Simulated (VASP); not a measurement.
# MgRh (Pm-3m) in VASP: notebook

The runs below take MgRh through single point, relaxation of cell and atoms, with PBEsol.

Everything below comes from runs of VASP 6.6.1. Logs are shortened: lines on timing, memory, paths and dates and some standing lists are left out, and cuts for length are marked.

## 1. The cell of the first run

The structure is cubic, space group Pm-3m (No. 221). The conventional cell has a = 3.085 Å, b = 3.085 Å, c = 3.085 Å, α = 90.00°, β = 90.00°, γ = 90.00°. Within 3.5 Å of Mg (site symmetry m-3m) lie 8 Rh at 2.67 Å and 6 Mg at 3.09 Å. Within 3.5 Å of Rh (site symmetry m-3m) lie 8 Mg at 2.67 Å and 6 Rh at 3.09 Å.

## 2. Single point, PBEsol

INCAR reads:

```
SYSTEM = MgRh
PREC = Accurate
ENCUT = 600
EDIFF = 1E-6
ISMEAR = -1
SIGMA = 0.15
LREAL = .False.
LASPH = .True.
NELM = 120
ALGO = Normal
ISIF = 2
LWAVE = .False.
LCHARG = .False.
GGA = PS
NBANDS = 16
GGA_COMPAT = .False.
```

KPOINTS reads:

```
Automatic mesh
0
Gamma
  14 14 14
  0 0 0
```

POSCAR reads:

```
MgRh
1.0
    3.0853809541      0.0000000000      0.0000000000
    0.0000000000      3.0853809541      0.0000000000
    0.0000000000      0.0000000000      3.0853809541
Mg Rh
1 1
Direct
    0.0000000000      0.0000000000      0.0000000000
    0.5000000000      0.5000000000      0.5000000000
```

Potentials or basis: VASP PAW PBE potentials, release 64 (Mg, Rh_pv).

The run is started by

```sh
> cat potpaw_PBE.64/Mg/POTCAR potpaw_PBE.64/Rh_pv/POTCAR > POTCAR
> mpirun -np 1 vasp_std > vasp.out
```

OUTCAR:

```text
SYSTEM = MgRh
   PREC = Accurate
   ENCUT = 600
   EDIFF = 1E-6
   ISMEAR = -1
   LREAL = .False.
   LASPH = .True.
   NELM = 120
   ISIF = 2
   GGA = PS

 ion  position               nearest neighbor table
   1  0.000  0.000  0.000-   2 2.67   2 2.67   2 2.67   2 2.67   2 2.67   2 2.67   2 2.67   2 2.67

   2  0.500  0.500  0.500-   1 2.67   1 2.67   1 2.67   1 2.67   1 2.67   1 2.67   1 2.67   1 2.67

  LATTYP: Found a simple cubic cell.
 ALAT       =     3.0853809541

  Lattice vectors:

 A1 = (   3.0853809541,   0.0000000000,   0.0000000000)
 A2 = (   0.0000000000,   3.0853809541,   0.0000000000)
 A3 = (   0.0000000000,   0.0000000000,   3.0853809541)

Analysis of symmetry for initial positions (statically):
=====================================================================
 Subroutine PRICEL returns:
 Original cell was already a primitive cell.

 Routine SETGRP: Setting up the symmetry group for a
 simple cubic supercell.

 Subroutine GETGRP returns: Found 48 space group operations
 (whereof 48 operations were pure point group operations)
 out of a pool of 48 trial point group operations.

The static configuration has the point symmetry O_h .

Analysis of symmetry for dynamics (positions and initial velocities):
=====================================================================
 Subroutine PRICEL returns:
 Original cell was already a primitive cell.

 Routine SETGRP: Setting up the symmetry group for a
 simple cubic supercell.

 Subroutine GETGRP returns: Found 48 space group operations
 (whereof 48 operations were pure point group operations)
 out of a pool of 48 trial point group operations.

The dynamic configuration has the point symmetry O_h .

 Subroutine INISYM returns: Found 48 space group operations
 (whereof 48 operations are pure point group operations),
 and found     1 'primitive' translations

----------------------------------------------------------------------------------------

                                     Primitive cell

  volume of cell :      29.3715

  direct lattice vectors                    reciprocal lattice vectors
     3.085380954  0.000000000  0.000000000     0.324109086  0.000000000  0.000000000
     0.000000000  3.085380954  0.000000000     0.000000000  0.324109086  0.000000000
     0.000000000  0.000000000  3.085380954     0.000000000  0.000000000  0.324109086

  length of vectors
     3.085380954  3.085380954  3.085380954     0.324109086  0.324109086  0.324109086

  position of ions in fractional coordinates (direct lattice)
     0.000000000  0.000000000  0.000000000
     0.500000000  0.500000000  0.500000000

  ion indices of the primitive-cell ions
   primitive index   ion index
                 1           1
                 2           2

----------------------------------------------------------------------------------------

 KPOINTS: Automatic mesh

Automatic generation of k-mesh.
 Grid dimensions read from file:
 generate k-points for:   14   14   14

 Generating k-lattice:

  Cartesian coordinates                     Fractional coordinates (reciprocal lattice)
     0.023150649  0.000000000  0.000000000     0.071428571  0.000000000  0.000000000
     0.000000000  0.023150649  0.000000000     0.000000000  0.071428571  0.000000000
     0.000000000  0.000000000  0.023150649     0.000000000  0.000000000  0.071428571

  Length of vectors
     0.023150649  0.023150649  0.023150649

  Shift w.r.t. Gamma in fractional coordinates (k-lattice)
     0.000000000  0.000000000  0.000000000

 Subroutine IBZKPT returns following result:
 ===========================================

 Found    120 irreducible k-points:

 Following reciprocal coordinates:
            Coordinates               Weight
  0.000000  0.000000  0.000000      1.000000
  0.071429  0.000000  0.000000      6.000000
  0.142857  0.000000  0.000000      6.000000
  0.214286  0.000000  0.000000      6.000000
  0.285714  0.000000  0.000000      6.000000
  0.357143  0.000000  0.000000      6.000000
[... 16 lines left out ...]
  0.285714  0.214286  0.000000     24.000000
  0.357143  0.214286  0.000000     24.000000
 [... further k-points ...]
   k-points           NKPTS =    120   k-points in BZ     NKDIM =    120   number of bands    NBANDS=     16
   number of dos      NEDOS =    301   number of ions     NIONS =      2
   total plane-waves  NPLWV =  21952
   dimension x,y,z NGX =    28 NGY =   28 NGZ =   28
   dimension x,y,z NGXF=    56 NGYF=   56 NGZF=   56
   ions per type =               1   1
   NGX,Y,Z   is equivalent  to a cutoff of  15.09, 15.09, 15.09 a.u.
   NGXF,Y,Z  is equivalent  to a cutoff of  30.17, 30.17, 30.17 a.u.
 SYSTEM =  MgRh
   PREC   = accura    normal or accurate (medium, high low for compatibility)
   ISTART =      0    job   : 0-new  1-cont  2-samecut
   ICHARG =      2    charge: 1-file 2-atom 10-const
   ISPIN  =      1    spin polarized calculation?
   LNONCOLLINEAR =      F non collinear calculations
   LSORBIT =      F    spin-orbit coupling
   LASPH  =      T    aspherical Exc in radial PAW
   ENCUT  =  600.0 eV  44.10 Ry    6.64 a.u.   6.16  6.16  6.16*2*pi/ulx,y,z
   NELM   =    120;   NELMIN=  2; NELMDL= -5     # of ELM steps
   EDIFF  = 0.1E-05   stopping-criterion for ELM
   LREAL  =      F    real-space projection
   EDIFFG = 0.1E-04   stopping-criterion for IOM
   NSW    =      0    number of steps for IOM
   IBRION =     -1    ionic relax: 0-MD 1-quasi-New 2-CG
   NFREE  =      0    steps in history (QN), initial steepest desc. (CG)
   ISIF   =      2    stress and relaxation
   ISYM   =      2    0-nonsym 1-usesym 2-fastsym
   POTIM  = 0.5000    time-step for ionic-motion
   TEBEG  =    0.0;   TEEND  =   0.0 temperature during run
   PSTRESS=    0.0 pullay stress
   NELECT =      17.0000    total number of electrons
   NUPDOWN=      -1.0000    fix difference up-down
   EMIN   =  10.00;   EMAX   =-10.00  energy-range for DOS
   EFERMI =   0.00;   METHOD = LEGACY
   ISMEAR =    -1;   SIGMA  =   0.15  broadening in eV -4-tet -1-fermi 0-gaus
   EFERMI_NEDOS =   21; number of points for ismear=-14 and -15
   IALGO  =     38    algorithm
   IMIX   =      4    mixing-type and parameters
     AMIX     =   0.40;   BMIX     =  1.00
     AMIX_MAG =   1.60;   BMIX_MAG =  1.00
  volume/ion in A,a.u.               =      14.69        99.10
  Fermi-wavevector in a.u.,A,eV,Ry     =   1.364318  2.578188 25.325397  1.861364
  Thomas-Fermi vector in A             =   2.490644
   LORBIT       =      0    0 simple, 1 ext, 2 COOP (PROOUT), +10 PAW based schemes
   GGA     = PS    functional components
   LHFCALC =     F    Hartree Fock is set to
   AEXX    =    0.0000 exact exchange contribution
   IVDW    =     0    specifies the selected vdW correction
   LEPSILON=     F    determine dielectric tensor
   LRPA    =     F    only Hartree local field effects (RPA)
 non-spin polarized calculation
  energy-cutoff  :      600.00
  volume of cell :       29.37
 maximum number of plane-waves:       996
 NGX is ok and might be reduce to    28
   NGX = 13   NGY = 13   NGZ = 13

 number of electron      17.0000003 magnetization

 Free energy of the ion-electron system (eV)
  ---------------------------------------------------
  ext. energy  EPLUGINS =         0.00000000
  ---------------------------------------------------
  free energy    TOTEN  =       -10.68270569 eV

  energy without entropy =      -10.58090230  energy(sigma->0) =      -10.63180399

 E-fermi :   6.7929     XC(G=0): -11.8850

 val. band max:        6.7860646383   @ k =   0.4286   0.3571   0.0714
 cond. band min:       6.8135322917   @ k =   0.5000   0.4286   0.0714
 fundamental gap:      0.0274676534
 Fermi energy:         6.7929272301

 k-point     1 :       0.0000    0.0000    0.0000
  band No.  band energies     occupation
      1     -38.4122      2.00000
      2     -38.4122      2.00000
      3     -38.4122      2.00000
      4      -0.3285      2.00000
      5       3.7650      2.00000
      6       3.7650      2.00000
[... 8 lines left out ...]
     15      23.7573      0.00000
     16      27.1899      0.00000

 k-point     2 :       0.0714    0.0000    0.0000
  band No.  band energies     occupation
      1     -38.4171      2.00000
      2     -38.4119      2.00000
      3     -38.4119      2.00000
      4      -0.2370      2.00000
      5       3.7880      2.00000
      6       3.8082      2.00000
[... 8 lines left out ...]
     15      24.0509      0.00000
     16      26.9118      0.00000

 k-point     3 :       0.1429    0.0000    0.0000
  band No.  band energies     occupation
      1     -38.4307      2.00000
      2     -38.4108      2.00000
      3     -38.4108      2.00000
      4       0.0323      2.00000
      5       3.8536      2.00000
      6       3.9283      2.00000
[... 8 lines left out ...]
     15      24.9526      0.00000
     16      26.1682      0.00000

 k-point     4 :       0.2143    0.0000    0.0000
  band No.  band energies     occupation
      1     -38.4504      2.00000
      2     -38.4093      2.00000
      3     -38.4093      2.00000
      4       0.4625      2.00000
      5       3.9512      2.00000
      6       4.0940      2.00000
[... 8 lines left out ...]
     15      25.1801      0.00000
     16      25.1801      0.00000
[... 324 lines left out ...]
 k-point    22 :       0.2143    0.2143    0.0000
  band No.  band energies     occupation
      1     -38.4478      2.00000
      2     -38.4461      2.00000
      3     -38.4063      2.00000
      4       1.2070      2.00000
      5       4.1199      2.00000
      6       4.4652      2.00000
[... 8 lines left out ...]
     15      22.6928      0.00000
     16      25.3122      0.00000

 k-point    23 :       0.2857    0.2143    0.0000
  band No.  band energies     occupation
      1     -38.4684      2.00000
      2     -38.4450      2.00000
      3     -38.4046      2.00000
      4       1.7198      2.00000
      5       4.1362      2.00000
      6       4.6664      2.00000
[... 8 lines left out ...]
     15      23.5318      0.00000
     16      24.2335      0.00000

 k-point    24 :       0.3571    0.2143    0.0000
  band No.  band energies     occupation
      1     -38.4877      2.00000
      2     -38.4432      2.00000
      3     -38.4031      2.00000
      4       2.2908      2.00000
      5       4.0372      2.00000
      6       4.7233      2.00000
[... 8 lines left out ...]
     15      23.1894      0.00000
     16      23.9732      0.00000

 [... further k-points ...]

------------------------ aborting loop because EDIFF is reached ----------------------------------------

  FORCE on cell =-STRESS in cart. coord.  units (eV):
  Direction    XX          YY          ZZ          XY          YZ          ZX
  --------------------------------------------------------------------------------------
  -------------------------------------------------------------------------------------
  Total        0.0102025      0.0102025      0.0102025     -0.0000000     -0.0000000      0.0000000
  in kB        0.5565320      0.5565320      0.5565320     -0.0000000     -0.0000000      0.0000000
  external PRESSURE =       0.5565320 kB  Pullay stress =       0.0000000 kB

 VOLUME and BASIS-vectors are now :
 -----------------------------------------------------------------------------
  energy-cutoff  :      600.00
  volume of cell :       29.37
      direct lattice vectors                 reciprocal lattice vectors
     3.085380954  0.000000000  0.000000000     0.324109086  0.000000000  0.000000000
     0.000000000  3.085380954  0.000000000     0.000000000  0.324109086  0.000000000
     0.000000000  0.000000000  3.085380954     0.000000000  0.000000000  0.324109086

 POSITION                                       TOTAL-FORCE (eV/Angst)
 -----------------------------------------------------------------------------------
      0.00000      0.00000      0.00000         0.000000      0.000000      0.000000
      1.54269      1.54269      1.54269         0.000000      0.000000      0.000000
 -----------------------------------------------------------------------------------
    total drift:                                0.000000      0.000000      0.000000

  FREE ENERGIE OF THE ION-ELECTRON SYSTEM (eV)
  ---------------------------------------------------
  free  energy   TOTEN  =       -10.6827056856 eV

  energy  without entropy=      -10.5809022953  energy(sigma->0) =      -10.63180399
```

Wall time 52 s (1 thread of Intel Xeon 8481C, shared host); peak memory 0.21 GiB.

Results:

```
Free energy            : -10.6827 eV
Pressure               : 0.1 GPa
Band gap on the k mesh : zero (an odd number of electrons rules out a gap without spin polarisation)
```

Caveat: the PAW data sets were made with another functional, which shifts forces and pressure a little.

(Continued in part 2 of 2.)

The gap in the log of VASP goes by the Fermi energy; the results here count the filled bands.